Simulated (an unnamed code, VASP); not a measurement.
# Cross-check of WN2 between VASP and the unnamed code, part 3 of 3

Aim: how closely do two programs agree when they are given the same cell, functional and k mesh? The cell is taken from a series of runs on this material, whose earlier steps may have relaxed, scaled, displaced or heated it; both programs get it as it stands.

VASP 6.6.1 and the unnamed code.

So far: Set-up; the unnamed code: zone-centre phonons, LDA; VASP: zone-centre phonons, LDA.

### Step 3. VASP: zone-centre phonons, LDA (continued)

Level of this step: LDA, no spin polarisation; plane waves and PAW (W, N) (VASP).

OUTCAR, selected parts (step 3):

```text
ion  position               nearest neighbor table
   1  0.667  0.333  0.500-   2 2.07   3 2.07   2 2.07   3 2.07   2 2.07   3 2.07
   2  0.000  0.000  0.819-   3 1.40   1 2.07   1 2.07   1 2.07
   3  0.000  0.000  0.181-   2 1.40   1 2.07   1 2.07   1 2.07

  LATTYP: Found a hexagonal cell.
 ALAT       =     2.8740848674
 C/A-ratio  =     1.3461517321

 Subroutine GETGRP returns: Found 12 space group operations
 (whereof 12 operations were pure point group operations)

The static configuration has the point symmetry D_3h.

 Found     48 irreducible k-points:

   k-points           NKPTS =     48   k-points in BZ     NKDIM =     48   number of bands    NBANDS=     14

   dimension x,y,z NGX =    24 NGY =   24 NGZ =   32
   dimension x,y,z NGXF=    48 NGYF=   48 NGZF=   64

   ENCUT  =  600.0 eV  44.10 Ry    6.64 a.u.   5.74  5.74  7.73*2*pi/ulx,y,z

   NELECT =      16.0000    total number of electrons

 k-points in reciprocal lattice and weights: Automatic mesh
   0.00000000  0.00000000  0.00000000       0.002
   0.11111111 -0.00000000  0.00000000       0.012
   0.22222222  0.00000000  0.00000000       0.012
   0.33333333  0.00000000  0.00000000       0.012
   0.44444444  0.00000000  0.00000000       0.012
   0.11111111  0.11111111  0.00000000       0.012
   0.22222222  0.11111111  0.00000000       0.025
   0.33333333  0.11111111  0.00000000       0.025
   0.44444444  0.11111111  0.00000000       0.012
[...]
0.33333333  0.22222222  0.50000000       0.025
   0.33333333  0.33333333  0.50000000       0.004

 average (electrostatic) potential at core
       1 -38.2261       2 -61.7972       3 -61.7972

  Total        0.5162878      0.5162878      0.3797010     -0.0000000     -0.0000000      0.0000000
  in kB       29.8867743     29.8867743     21.9800619     -0.0000000     -0.0000000      0.0000000
  external PRESSURE =      27.2512035 kB  Pullay stress =       0.0000000 kB

  energy-cutoff  :      600.00
  volume of cell :       27.68
      direct lattice vectors                 reciprocal lattice vectors
     2.874084867  0.000000000  0.000000000     0.347936838  0.200881427  0.000000000
    -1.437042434  2.489030507  0.000000000     0.000000000  0.401762854  0.000000000
     0.000000000  0.000000000  3.868954323     0.000000000  0.000000000  0.258467771

 POSITION                                       TOTAL-FORCE (eV/Angst)
 -----------------------------------------------------------------------------------
      1.43704      0.82968      1.93448        -0.000000      0.000000     -0.000000
      0.00000      0.00000      3.16748         0.000000     -0.000000      0.282005
      0.00000      0.00000      0.70148         0.000000     -0.000000     -0.282005
 -----------------------------------------------------------------------------------
    total drift:                               -0.000000      0.000000      0.000000

 MACROSCOPIC STATIC DIELECTRIC TENSOR (including local field effects in DFT)
 ------------------------------------------------------
          14.164479    -0.000000    -0.000000
          -0.000000    14.164479     0.000000
          -0.000000    -0.000000    10.790224
 ------------------------------------------------------

 PIEZOELECTRIC TENSOR (including local field effects)  for field in x, y, z        (C/m^2)
          XX          YY          ZZ          XY          YZ          ZX
  --------------------------------------------------------------------------------
  x    -0.00000     0.00000    -0.00000     0.77504     0.00000     0.00000
  y     0.77504    -0.77504    -0.00000     0.00000     0.00000     0.00000
  z     0.00000     0.00000     0.00000     0.00000     0.00000     0.00000

 BORN EFFECTIVE CHARGES (including local field effects) (in |e|, cummulative output)
 ---------------------------------------------------------------------------------
 ion    1
    1     0.37983    -0.00000     0.00000
    2    -0.00000     0.37983     0.00000
    3    -0.00000     0.00000    -0.44581
 ion    2
    1    -0.18991     0.00000     0.00000
    2     0.00000    -0.18991    -0.00000
    3     0.00000     0.00000     0.22290
 ion    3
    1    -0.18991     0.00000    -0.00000
    2     0.00000    -0.18991     0.00000
    3    -0.00000    -0.00000     0.22290

 Eigenvectors and eigenvalues of the dynamical matrix
 ----------------------------------------------------

   1 f  =   33.760577 THz   212.123959 2PiTHz 1126.131621 cm-1   139.622463 meV
             X         Y         Z           dx          dy          dz
      1.437042  0.829677  1.934477    -0.000000   -0.000000    0.000000
      0.000000  0.000000  3.167479    -0.000000   -0.000000   -0.707107
      0.000000  0.000000  0.701475    -0.000000    0.000000    0.707107

   2 f  =   23.171622 THz   145.591592 2PiTHz  772.922100 cm-1    95.830084 meV
             X         Y         Z           dx          dy          dz
      1.437042  0.829677  1.934477    -0.000000    0.000000   -0.363541
      0.000000  0.000000  3.167479     0.000000    0.000000    0.658725
      0.000000  0.000000  0.701475     0.000000   -0.000000    0.658725

   3 f  =   19.796226 THz   124.383359 2PiTHz  660.331033 cm-1    81.870577 meV
             X         Y         Z           dx          dy          dz
      1.437042  0.829677  1.934477    -0.000000   -0.000000    0.000000
      0.000000  0.000000  3.167479    -0.628863    0.323312   -0.000000
      0.000000  0.000000  0.701475     0.628863   -0.323312   -0.000000

   4 f  =   19.796226 THz   124.383359 2PiTHz  660.331033 cm-1    81.870577 meV
             X         Y         Z           dx          dy          dz
      1.437042  0.829677  1.934477    -0.000000    0.000000   -0.000000
      0.000000  0.000000  3.167479    -0.323312   -0.628863    0.000000
      0.000000  0.000000  0.701475     0.323312    0.628863    0.000000

   5 f  =   17.640834 THz   110.840627 2PiTHz  588.434874 cm-1    72.956593 meV
             X         Y         Z           dx          dy          dz
      1.437042  0.829677  1.934477     0.323340   -0.166236   -0.000000
      0.000000  0.000000  3.167479    -0.585828    0.301187    0.000000
      0.000000  0.000000  0.701475    -0.585828    0.301187    0.000000

   6 f  =   17.640834 THz   110.840627 2PiTHz  588.434874 cm-1    72.956593 meV
             X         Y         Z           dx          dy          dz
      1.437042  0.829677  1.934477     0.166236    0.323340    0.000000
      0.000000  0.000000  3.167479    -0.301187   -0.585828   -0.000000
      0.000000  0.000000  0.701475    -0.301187   -0.585828   -0.000000

   7 f/i=    0.000162 THz     0.001015 2PiTHz    0.005389 cm-1     0.000668 meV
             X         Y         Z           dx          dy          dz
      1.437042  0.829677  1.934477    -0.897670   -0.249008    0.000000
      0.000000  0.000000  3.167479    -0.247729   -0.068718    0.000000
      0.000000  0.000000  0.701475    -0.247729   -0.068718    0.000000

   8 f/i=    0.000162 THz     0.001015 2PiTHz    0.005389 cm-1     0.000668 meV
             X         Y         Z           dx          dy          dz
      1.437042  0.829677  1.934477     0.249008   -0.897670    0.000000
      0.000000  0.000000  3.167479     0.068718   -0.247729    0.000000
      0.000000  0.000000  0.701475     0.068718   -0.247729    0.000000

   9 f/i=    0.000505 THz     0.003174 2PiTHz    0.016852 cm-1     0.002089 meV
             X         Y         Z           dx          dy          dz
      1.437042  0.829677  1.934477    -0.000000   -0.000000   -0.931578
      0.000000  0.000000  3.167479    -0.000000   -0.000000   -0.257063
      0.000000  0.000000  0.701475    -0.000000   -0.000000   -0.257063

 MACROSCOPIC STATIC DIELECTRIC TENSOR IONIC CONTRIBUTION
 ------------------------------------------------------
           0.030482    -0.000000     0.000000
          -0.000000     0.030482     0.000000
           0.000000     0.000000     0.024341
 ------------------------------------------------------

 ELASTIC MODULI CONTR FROM IONIC RELAXATION (kBar)
 Direction    XX          YY          ZZ          XY          YZ          ZX
 --------------------------------------------------------------------------------
 XX        -414.7758   -280.2706    289.1245      0.0000     -0.0000      0.0000
 YY        -280.2706   -414.7758    289.1245      0.0000     -0.0000     -0.0000
 ZZ         289.1245    289.1245   -240.5392     -0.0000      0.0000      0.0000
 XY           0.0000      0.0000     -0.0000    -67.2526      0.0000      0.0000
 YZ          -0.0000     -0.0000      0.0000     -0.0000   -695.5290      0.0000
 ZX           0.0000     -0.0000      0.0000      0.0000      0.0000   -701.0876
 --------------------------------------------------------------------------------

 PIEZOELECTRIC TENSOR IONIC CONTR  for field in x, y, z        (C/m^2)
          XX          YY          ZZ          XY          YZ          ZX
  --------------------------------------------------------------------------------
  x     0.00000    -0.00000     0.00000    -0.04260     0.00000    -0.00000
  y    -0.04260     0.04260     0.00000    -0.00000     0.00000     0.00000
  z     0.00000     0.00000    -0.00000    -0.00000     0.00000    -0.00000
```

### Step 4. Side by side

Known differences besides the potentials themselves: the two LDA forms differ slightly; fixed occupations in the unnamed code, narrow Gaussian smearing in VASP; VASP's response is taken on the typed mesh, the unnamed code refines its own for the field response alone; the data sets hold 24 valence electrons in the unnamed code (on norm-conserving files, of PseudoDojo where its log says so) and 16 in VASP; the cutoff is 979.61 eV in the unnamed code and 600 eV in VASP; VASP's log shows a relativistic correction to its local exchange, the unnamed code's none; the unnamed code's log warns that its cutoff lies below the recommended one. Total energies have different zeros and are not compared.

The two programs side by side:

| quantity | unnamed code | VASP | difference |
| --- | --- | --- | --- |
| ε∞ xx | 14.42 | 14.16 | +1.80 % |
| ε∞ yy | 14.42 | 14.16 | +1.80 % |
| ε∞ zz | 10.73 | 10.79 | -0.53 % |
| Born charge of W1 (mean of the diagonal) (e) | 0.15 | 0.10 | +0.05 |
| Born charge of N2 (mean of the diagonal) (e) | -0.08 | -0.05 | -0.03 |
| optical mode 1 to 2 (cm⁻¹) | 576.4 | 588.4 | -2.05 % |
| optical mode 3 to 4 (cm⁻¹) | 649.7 | 660.3 | -1.61 % |
| optical mode 5 (cm⁻¹) | 764.4 | 772.9 | -1.10 % |
| optical mode 6 (cm⁻¹) | 1123.3 | 1126.1 | -0.25 % |

Modes are paired by rising frequency, not by their patterns, so a pair may set unlike modes beside each other; they are those without the splitting of longitudinal modes.

### Step 5. Outcome

```json
{
  "r.m.s. difference of the optical zone-centre modes, each program's sorted by frequency (zone-centre phonons, LDA)": "10.0 cm⁻¹",
  "difference in optical mode 1 to 2 (zone-centre phonons, LDA)": "-2.1 %"
}
```

The r.m.s. difference of the optical zone-centre modes, each program's sorted by frequency is 10.0 cm⁻¹ (zone-centre phonons, LDA). The data sets hold unlike numbers of valence electrons (24 in the unnamed code and 16 in VASP), so part of the differences may come from the potentials. Among the rows given in per cent, the largest difference of the zone-centre phonons, LDA pair is in optical mode 1 to 2, -2.1 %. Such differences can come from data sets, numerical settings and the points named under the comparisons, not from the functional's error against experiment.

Wall times of the underlying runs (LDA, WN2, 3 atoms, k-mesh 9×9×6), on shared hosts:

| program | run | cutoff | hardware | wall time |
| --- | --- | --- | --- | --- |
| VASP | DFPT phonons and dielectric response | 600 eV | 2 MPI ranks of Intel Xeon Platinum 8488C (Sapphire Rapids) | not given |
| unnamed code | DFPT phonons | 979.6 eV | 4 threads of Arm Neoverse V2 | 44 s |

[Lines on the potential files, build, host, timing and source positions are cut from VASP's logs without a mark.]

[Logs are printed without paths, hosts, clocks, repeated set-up lines and the standing remarks that a program may print on its own settings, such as how far it seeks lower states.]

[Hosts, paths, dates, database ids (printed as entryN), source tags and the programs' standing remarks are cut or masked in the printed files.]

[VASP runs that did not converge can be left out without a line of their own.]
